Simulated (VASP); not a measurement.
# Li3In (Fm-3m) in VASP: notebook

The runs below take Li3In through single point, with PBEsol.

Everything below comes from runs of VASP 6.6.1. Logs are shortened: lines on timing, memory, paths and dates and some standing lists are left out, and cuts for length are marked.

## 1. The cell of the first run

It takes space group Fm-3m (No. 225, cubic). The conventional cell has a = 6.587 Å, b = 6.587 Å, c = 6.587 Å, α = 90.00°, β = 90.00°, γ = 90.00°. Within 3.8 Å of Li (site symmetry -43m) lie 10 Li at 2.85 to 3.29 Å and 4 In at 2.85 Å. Within 3.8 Å of Li (site symmetry m-3m) lie 8 Li at 2.85 Å and 6 In at 3.29 Å. Within 3.8 Å of In (site symmetry m-3m) lie 14 Li at 2.85 to 3.29 Å.

## 2. Single point, PBEsol

The input, INCAR:

```
SYSTEM = Li3In
PREC = Accurate ; ENCUT = 750
EDIFF = 1E-6 ; ISMEAR = -1
SIGMA = 0.05 ; LREAL = .FALSE.
LASPH = .TRUE. ; NELM = 120
ALGO = Normal ; ISIF = 2
LWAVE = .FALSE. ; LCHARG = .FALSE.
GGA = PS ; NBANDS = 19
GGA_COMPAT = .FALSE.
```

The input, KPOINTS:

```
Automatic mesh
0
G
  6 6 6
  0 0 0
```

The input, POSCAR:

```
Li3In
1.0
    0.0000000000      3.2934690000      3.2934690000
    3.2934690000      0.0000000000      3.2934690000
    3.2934690000      3.2934690000      0.0000000000
Li In
3 1
Direct
    0.2500000000      0.2500000000      0.2500000000
    0.7500000000      0.7500000000      0.7500000000
    0.5000000000      0.5000000000      0.5000000000
    0.0000000000      0.0000000000      0.0000000000
```

Potentials or basis: VASP PAW PBE potentials, release 64 (Li_sv, In_d).

Command:

```sh
cat potpaw_PBE.64/Li_sv/POTCAR potpaw_PBE.64/In_d/POTCAR > POTCAR
mpirun -np 1 vasp_std > vasp.out
```

OUTCAR:

```text
SYSTEM = Li3In
   PREC = Accurate
   ENCUT = 750
   EDIFF = 1E-6
   ISMEAR = -1
   LREAL = .FALSE.
   LASPH = .TRUE.
   NELM = 120
   ISIF = 2
   GGA = PS

 ion  position               nearest neighbor table
   1  0.250  0.250  0.250-   4 2.85   4 2.85   4 2.85   4 2.85
   2  0.750  0.750  0.750-   4 2.85   4 2.85   4 2.85   4 2.85
   3  0.500  0.500  0.500-   4 3.29   4 3.29   4 3.29   4 3.29   4 3.29   4 3.29
   4  0.000  0.000  0.000-   2 2.85   2 2.85   2 2.85   1 2.85   2 2.85   1 2.85   1 2.85   1 2.85
                             3 3.29   3 3.29   3 3.29   3 3.29   3 3.29   3 3.29

  LATTYP: Found a face centered cubic cell.
 ALAT       =     6.5869380000

  Lattice vectors:

 A1 = (   0.0000000000,   3.2934690000,   3.2934690000)
 A2 = (   3.2934690000,   0.0000000000,   3.2934690000)
 A3 = (   3.2934690000,   3.2934690000,   0.0000000000)

Analysis of symmetry for initial positions (statically):
=====================================================================
 Subroutine PRICEL returns:
 Original cell was already a primitive cell.

 Routine SETGRP: Setting up the symmetry group for a
 face centered cubic supercell.

 Subroutine GETGRP returns: Found 48 space group operations
 (whereof 48 operations were pure point group operations)
 out of a pool of 48 trial point group operations.

The static configuration has the point symmetry O_h .

Analysis of symmetry for dynamics (positions and initial velocities):
=====================================================================
 Subroutine PRICEL returns:
 Original cell was already a primitive cell.

 Routine SETGRP: Setting up the symmetry group for a
 face centered cubic supercell.

 Subroutine GETGRP returns: Found 48 space group operations
 (whereof 48 operations were pure point group operations)
 out of a pool of 48 trial point group operations.

The dynamic configuration has the point symmetry O_h .

 Subroutine INISYM returns: Found 48 space group operations
 (whereof 48 operations are pure point group operations),
 and found     1 'primitive' translations

----------------------------------------------------------------------------------------

                                     Primitive cell

  volume of cell :      71.4481

  direct lattice vectors                    reciprocal lattice vectors
     0.000000000  3.293469000  3.293469000    -0.151815608  0.151815608  0.151815608
     3.293469000  0.000000000  3.293469000     0.151815608 -0.151815608  0.151815608
     3.293469000  3.293469000  0.000000000     0.151815608  0.151815608 -0.151815608

  length of vectors
     4.657668527  4.657668527  4.657668527     0.262952347  0.262952347  0.262952347

  position of ions in fractional coordinates (direct lattice)
     0.250000000  0.250000000  0.250000000
     0.750000000  0.750000000  0.750000000
     0.500000000  0.500000000  0.500000000
     0.000000000  0.000000000  0.000000000

  ion indices of the primitive-cell ions
   primitive index   ion index
                 1           1
                 2           2
                 3           3
                 4           4

----------------------------------------------------------------------------------------

 KPOINTS: Automatic mesh

Automatic generation of k-mesh.
 Grid dimensions read from file:
 generate k-points for:    6    6    6

 Generating k-lattice:

  Cartesian coordinates                     Fractional coordinates (reciprocal lattice)
    -0.025302601  0.025302601  0.025302601     0.166666667  0.000000000  0.000000000
     0.025302601 -0.025302601  0.025302601     0.000000000  0.166666667  0.000000000
     0.025302601  0.025302601 -0.025302601     0.000000000  0.000000000  0.166666667

  Length of vectors
     0.043825391  0.043825391  0.043825391

  Shift w.r.t. Gamma in fractional coordinates (k-lattice)
     0.000000000  0.000000000  0.000000000

 Subroutine IBZKPT returns following result:
 ===========================================

 Found     16 irreducible k-points:

 Following reciprocal coordinates:
            Coordinates               Weight
  0.000000  0.000000  0.000000      1.000000
  0.166667  0.000000  0.000000      8.000000
  0.333333  0.000000  0.000000      8.000000
  0.500000  0.000000  0.000000      4.000000
  0.166667  0.166667  0.000000      6.000000
  0.333333  0.166667  0.000000     24.000000
[... 8 lines left out ...]
 -0.333333  0.333333  0.166667     24.000000
 -0.333333  0.500000  0.166667     12.000000
   k-points           NKPTS =     16   k-points in BZ     NKDIM =     16   number of bands    NBANDS=     19
   number of dos      NEDOS =    301   number of ions     NIONS =      4
   total plane-waves  NPLWV =  74088
   dimension x,y,z NGX =    42 NGY =   42 NGZ =   42
   dimension x,y,z NGXF=    84 NGYF=   84 NGZF=   84
   ions per type =               3   1
   NGX,Y,Z   is equivalent  to a cutoff of  14.99, 14.99, 14.99 a.u.
   NGXF,Y,Z  is equivalent  to a cutoff of  29.98, 29.98, 29.98 a.u.
 SYSTEM =  Li3In
   PREC   = accura    normal or accurate (medium, high low for compatibility)
   ISTART =      0    job   : 0-new  1-cont  2-samecut
   ICHARG =      2    charge: 1-file 2-atom 10-const
   ISPIN  =      1    spin polarized calculation?
   LNONCOLLINEAR =      F non collinear calculations
   LSORBIT =      F    spin-orbit coupling
   LASPH  =      T    aspherical Exc in radial PAW
   ENCUT  =  750.0 eV  55.12 Ry    7.42 a.u.  10.40 10.40 10.40*2*pi/ulx,y,z
   NELM   =    120;   NELMIN=  2; NELMDL= -5     # of ELM steps
   EDIFF  = 0.1E-05   stopping-criterion for ELM
   LREAL  =      F    real-space projection
   EDIFFG = 0.1E-04   stopping-criterion for IOM
   NSW    =      0    number of steps for IOM
   IBRION =     -1    ionic relax: 0-MD 1-quasi-New 2-CG
   NFREE  =      0    steps in history (QN), initial steepest desc. (CG)
   ISIF   =      2    stress and relaxation
   ISYM   =      2    0-nonsym 1-usesym 2-fastsym
   POTIM  = 0.5000    time-step for ionic-motion
   TEBEG  =    0.0;   TEEND  =   0.0 temperature during run
   PSTRESS=    0.0 pullay stress
   NELECT =      22.0000    total number of electrons
   NUPDOWN=      -1.0000    fix difference up-down
   EMIN   =  10.00;   EMAX   =-10.00  energy-range for DOS
   EFERMI =   0.00;   METHOD = LEGACY
   ISMEAR =    -1;   SIGMA  =   0.05  broadening in eV -4-tet -1-fermi 0-gaus
   EFERMI_NEDOS =   21; number of points for ismear=-14 and -15
   IALGO  =     38    algorithm
   IMIX   =      4    mixing-type and parameters
     AMIX     =   0.40;   BMIX     =  1.00
     AMIX_MAG =   1.60;   BMIX_MAG =  1.00
  volume/ion in A,a.u.               =      17.86       120.54
  Fermi-wavevector in a.u.,A,eV,Ry     =   1.105483  2.089060 16.627586  1.222093
  Thomas-Fermi vector in A             =   2.241971
   LORBIT       =      0    0 simple, 1 ext, 2 COOP (PROOUT), +10 PAW based schemes
   GGA     = PS    functional components
   LHFCALC =     F    Hartree Fock is set to
   AEXX    =    0.0000 exact exchange contribution
   IVDW    =     0    specifies the selected vdW correction
   LEPSILON=     F    determine dielectric tensor
   LRPA    =     F    only Hartree local field effects (RPA)
 non-spin polarized calculation
  energy-cutoff  :      750.00
  volume of cell :       71.45
 maximum number of plane-waves:      3383
 NGX is ok and might be reduce to    42
   NGX = 21   NGY = 21   NGZ = 21

 number of electron      21.9999992 magnetization

 Free energy of the ion-electron system (eV)
  ---------------------------------------------------
  ext. energy  EPLUGINS =         0.00000000
  ---------------------------------------------------
  free energy    TOTEN  =        -9.90912462 eV

  energy without entropy =       -9.88707762  energy(sigma->0) =       -9.89810112

 E-fermi :   3.3993     XC(G=0):  -8.7200

 val. band max:        3.3784508832   @ k =   0.5000   0.3333   0.1667
 cond. band min:       3.4222094995   @ k =  -0.1667   0.1667   0.0000
 fundamental gap:      0.0437586163
 Fermi energy:         3.3993251601

 k-point     1 :       0.0000    0.0000    0.0000
  band No.  band energies     occupation
      1     -42.2082      2.00000
      2     -41.8699      2.00000
      3     -41.8620      2.00000
      4     -10.6872      2.00000
      5     -10.6872      2.00000
      6     -10.6872      2.00000
[... 11 lines left out ...]
     18       8.8071      0.00000
     19       8.8071      0.00000

 k-point     2 :       0.1667    0.0000    0.0000
  band No.  band energies     occupation
      1     -42.2079      2.00000
      2     -41.8695      2.00000
      3     -41.8626      2.00000
      4     -10.6843      2.00000
      5     -10.6838      2.00000
      6     -10.6838      2.00000
[... 11 lines left out ...]
     18       9.0929      0.00000
     19       9.9969      0.00000

 k-point     3 :       0.3333    0.0000    0.0000
  band No.  band energies     occupation
      1     -42.2074      2.00000
      2     -41.8683      2.00000
      3     -41.8642      2.00000
      4     -10.6788      2.00000
      5     -10.6788      2.00000
      6     -10.6785      2.00000
[... 11 lines left out ...]
     18       9.9964      0.00000
     19      12.4148      0.00000

 k-point     4 :       0.5000    0.0000    0.0000
  band No.  band energies     occupation
      1     -42.2072      2.00000
      2     -41.8665      2.00000
      3     -41.8661      2.00000
      4     -10.6774      2.00000
      5     -10.6774      2.00000
      6     -10.6756      2.00000
[... 231 lines left out ...]
     18      11.9801      0.00000
     19      12.5311      0.00000

 k-point    15 :      -0.3333    0.3333    0.1667
  band No.  band energies     occupation
      1     -42.2070      2.00000
      2     -41.8664      2.00000
      3     -41.8664      2.00000
      4     -10.6748      2.00000
      5     -10.6741      2.00000
      6     -10.6629      2.00000
[... 11 lines left out ...]
     18      11.6607      0.00000
     19      13.4681      0.00000

 k-point    16 :      -0.3333    0.5000    0.1667
  band No.  band energies     occupation
      1     -42.2069      2.00000
      2     -41.8672      2.00000
      3     -41.8657      2.00000
      4     -10.6806      2.00000
      5     -10.6662      2.00000
      6     -10.6589      2.00000
[... 11 lines left out ...]
     18      12.8822      0.00000
     19      13.5565      0.00000

------------------------ aborting loop because EDIFF is reached ----------------------------------------

  FORCE on cell =-STRESS in cart. coord.  units (eV):
  Direction    XX          YY          ZZ          XY          YZ          ZX
  --------------------------------------------------------------------------------------
  -------------------------------------------------------------------------------------
  Total       -0.0854424     -0.0854424     -0.0854424     -0.0000000     -0.0000000     -0.0000000
  in kB       -1.9159907     -1.9159907     -1.9159907     -0.0000000     -0.0000000     -0.0000000
  external PRESSURE =      -1.9159907 kB  Pullay stress =       0.0000000 kB

 VOLUME and BASIS-vectors are now :
 -----------------------------------------------------------------------------
  energy-cutoff  :      750.00
  volume of cell :       71.45
      direct lattice vectors                 reciprocal lattice vectors
     0.000000000  3.293469000  3.293469000    -0.151815608  0.151815608  0.151815608
     3.293469000  0.000000000  3.293469000     0.151815608 -0.151815608  0.151815608
     3.293469000  3.293469000  0.000000000     0.151815608  0.151815608 -0.151815608

 POSITION                                       TOTAL-FORCE (eV/Angst)
 -----------------------------------------------------------------------------------
      1.64673      1.64673      1.64673        -0.000000     -0.000000      0.000000
      4.94020      4.94020      4.94020         0.000000      0.000000     -0.000000
      3.29347      3.29347      3.29347         0.000000     -0.000000     -0.000000
      0.00000      0.00000      0.00000         0.000000     -0.000000     -0.000000
 -----------------------------------------------------------------------------------
    total drift:                               -0.000000      0.000000      0.000000

  FREE ENERGIE OF THE ION-ELECTRON SYSTEM (eV)
  ---------------------------------------------------
  free  energy   TOTEN  =        -9.9091246154 eV

  energy  without entropy=       -9.8870776222  energy(sigma->0) =       -9.89810112
```

Run time: 32 s. Hardware: 1 thread of AMD EPYC 7R43 (Zen 3), shared host; peak memory 0.22 GiB.

What came out:

```yaml
Free_energy: -9.9091 eV
Pressure: -0.2 GPa
Band_gap_on_the_k_mesh: zero (bands 11 and 12 overlap by 3.47 eV)
```

Levels at points of the mesh, in eV from the Fermi level:
```
           k point  band 8  band 9  band 10  band 11  band 12  band 13
(0.00, 0.00, 0.00)  -14.05   -6.59     2.23     2.23     2.23     3.59
(0.50, 0.00, 0.00)  -14.04   -5.38    -2.76     1.30     1.30     2.75
(0.50, 0.50, 0.00)  -14.04   -4.86    -2.18    -0.82    -0.82     1.71
```

Caveat: the PAW data sets were made with another functional, which shifts forces and pressure a little; spin-orbit coupling is left out, which moves the levels of the heavy elements.

## 3. Single point, PBEsol

The input, INCAR:

```
ALGO = Normal
EDIFF = 1E-6
ENCUT = 750
GGA = PS
GGA_COMPAT = F
ISIF = 2
ISMEAR = -1
LASPH = T
LCHARG = F
LREAL = F
LWAVE = F
NBANDS = 19
NELM = 120
PREC = Accurate
SIGMA = 0.05
```

The input, KPOINTS:

```
k-points
0
Gamma
  7 7 7
```

POSCAR is that of step 2.

Potentials or basis: VASP PAW PBE potentials, release 64 (Li_sv, In_d).

Command:

```sh
cat potpaw_PBE.64/Li_sv/POTCAR potpaw_PBE.64/In_d/POTCAR > POTCAR
mpirun -np 1 vasp_std > vasp.out
```

OUTCAR:

```text
EDIFF = 1E-6
   ENCUT = 750
   GGA = PS
   ISIF = 2
   ISMEAR = -1
   LASPH = T
   LREAL = F
   NELM = 120
   PREC = Accurate

 ion  position               nearest neighbor table
   1  0.250  0.250  0.250-   4 2.85   4 2.85   4 2.85   4 2.85
   2  0.750  0.750  0.750-   4 2.85   4 2.85   4 2.85   4 2.85
   3  0.500  0.500  0.500-   4 3.29   4 3.29   4 3.29   4 3.29   4 3.29   4 3.29
   4  0.000  0.000  0.000-   2 2.85   2 2.85   2 2.85   1 2.85   2 2.85   1 2.85   1 2.85   1 2.85
                             3 3.29   3 3.29   3 3.29   3 3.29   3 3.29   3 3.29

  LATTYP: Found a face centered cubic cell.
 ALAT       =     6.5869380000

  Lattice vectors:

 A1 = (   0.0000000000,   3.2934690000,   3.2934690000)
 A2 = (   3.2934690000,   0.0000000000,   3.2934690000)
 A3 = (   3.2934690000,   3.2934690000,   0.0000000000)

Analysis of symmetry for initial positions (statically):
=====================================================================
 Subroutine PRICEL returns:
 Original cell was already a primitive cell.

 Routine SETGRP: Setting up the symmetry group for a
 face centered cubic supercell.

 Subroutine GETGRP returns: Found 48 space group operations
 (whereof 48 operations were pure point group operations)
 out of a pool of 48 trial point group operations.

The static configuration has the point symmetry O_h .

Analysis of symmetry for dynamics (positions and initial velocities):
=====================================================================
 Subroutine PRICEL returns:
 Original cell was already a primitive cell.

 Routine SETGRP: Setting up the symmetry group for a
 face centered cubic supercell.

 Subroutine GETGRP returns: Found 48 space group operations
 (whereof 48 operations were pure point group operations)
[... 116 lines left out ...]
   ISMEAR =    -1;   SIGMA  =   0.05  broadening in eV -4-tet -1-fermi 0-gaus
   EFERMI_NEDOS =   21; number of points for ismear=-14 and -15
   IALGO  =     38    algorithm
   IMIX   =      4    mixing-type and parameters
     AMIX     =   0.40;   BMIX     =  1.00
     AMIX_MAG =   1.60;   BMIX_MAG =  1.00
  volume/ion in A,a.u.               =      17.86       120.54
  Fermi-wavevector in a.u.,A,eV,Ry     =   1.105483  2.089060 16.627586  1.222093
  Thomas-Fermi vector in A             =   2.241971
   LORBIT       =      0    0 simple, 1 ext, 2 COOP (PROOUT), +10 PAW based schemes
   GGA     = PS    functional components
   LHFCALC =     F    Hartree Fock is set to
   AEXX    =    0.0000 exact exchange contribution
   IVDW    =     0    specifies the selected vdW correction
   LEPSILON=     F    determine dielectric tensor
   LRPA    =     F    only Hartree local field effects (RPA)
 non-spin polarized calculation
  energy-cutoff  :      750.00
  volume of cell :       71.45
 maximum number of plane-waves:      3383
 NGX is ok and might be reduce to    42
   NGX = 21   NGY = 21   NGZ = 21

 number of electron      21.9999992 magnetization

 Free energy of the ion-electron system (eV)
  ---------------------------------------------------
  ext. energy  EPLUGINS =         0.00000000
  ---------------------------------------------------
  free energy    TOTEN  =        -9.92117589 eV

  energy without entropy =       -9.90032460  energy(sigma->0) =       -9.91075024

 E-fermi :   3.3205     XC(G=0):  -8.7197

 val. band max:        3.2859168860   @ k =  -0.4286   0.2857   0.1429
 cond. band min:       3.3468824109   @ k =  -0.2857   0.1429   0.0000
 fundamental gap:      0.0609655249
 Fermi energy:         3.3205210904

 k-point     1 :       0.0000    0.0000    0.0000
  band No.  band energies     occupation
      1     -42.2046      2.00000
      2     -41.8763      2.00000
      3     -41.8684      2.00000
      4     -10.6823      2.00000
      5     -10.6823      2.00000
      6     -10.6823      2.00000
[... 417 lines left out ...]
      6     -10.6555      2.00000
[... 11 lines left out ...]
     18      12.4342      0.00000
     19      12.6536      0.00000

------------------------ aborting loop because EDIFF is reached ----------------------------------------

  FORCE on cell =-STRESS in cart. coord.  units (eV):
  Direction    XX          YY          ZZ          XY          YZ          ZX
  --------------------------------------------------------------------------------------
  -------------------------------------------------------------------------------------
  Total       -0.0886553     -0.0886553     -0.0886553     -0.0000000      0.0000000      0.0000000
  in kB       -1.9880379     -1.9880379     -1.9880379     -0.0000000      0.0000000      0.0000000
  external PRESSURE =      -1.9880379 kB  Pullay stress =       0.0000000 kB

 VOLUME and BASIS-vectors are now :
 -----------------------------------------------------------------------------
  energy-cutoff  :      750.00
  volume of cell :       71.45
      direct lattice vectors                 reciprocal lattice vectors
     0.000000000  3.293469000  3.293469000    -0.151815608  0.151815608  0.151815608
     3.293469000  0.000000000  3.293469000     0.151815608 -0.151815608  0.151815608
     3.293469000  3.293469000  0.000000000     0.151815608  0.151815608 -0.151815608

 POSITION                                       TOTAL-FORCE (eV/Angst)
 -----------------------------------------------------------------------------------
      1.64673      1.64673      1.64673        -0.000000     -0.000000     -0.000000
      4.94020      4.94020      4.94020         0.000000      0.000000     -0.000000
      3.29347      3.29347      3.29347         0.000000      0.000000      0.000000
      0.00000      0.00000      0.00000         0.000000      0.000000      0.000000
 -----------------------------------------------------------------------------------
    total drift:                               -0.000000      0.000000      0.000000

  FREE ENERGIE OF THE ION-ELECTRON SYSTEM (eV)
  ---------------------------------------------------
  free  energy   TOTEN  =        -9.9211758927 eV

  energy  without entropy=       -9.9003245952  energy(sigma->0) =       -9.91075024
```

It took 43 s on 1 thread of AMD EPYC 7R43 (Zen 3), shared host; peak memory 0.23 GiB.

What came out:

| Quantity | Value |
| --- | --- |
| Free energy | -9.9212 eV |
| Pressure | -0.2 GPa |
| Band gap on the k mesh | zero (bands 11 and 12 overlap by 3.19 eV) |

Caveat: the PAW data sets were made with another functional, which shifts forces and pressure a little; spin-orbit coupling is left out, which moves the levels of the heavy elements.
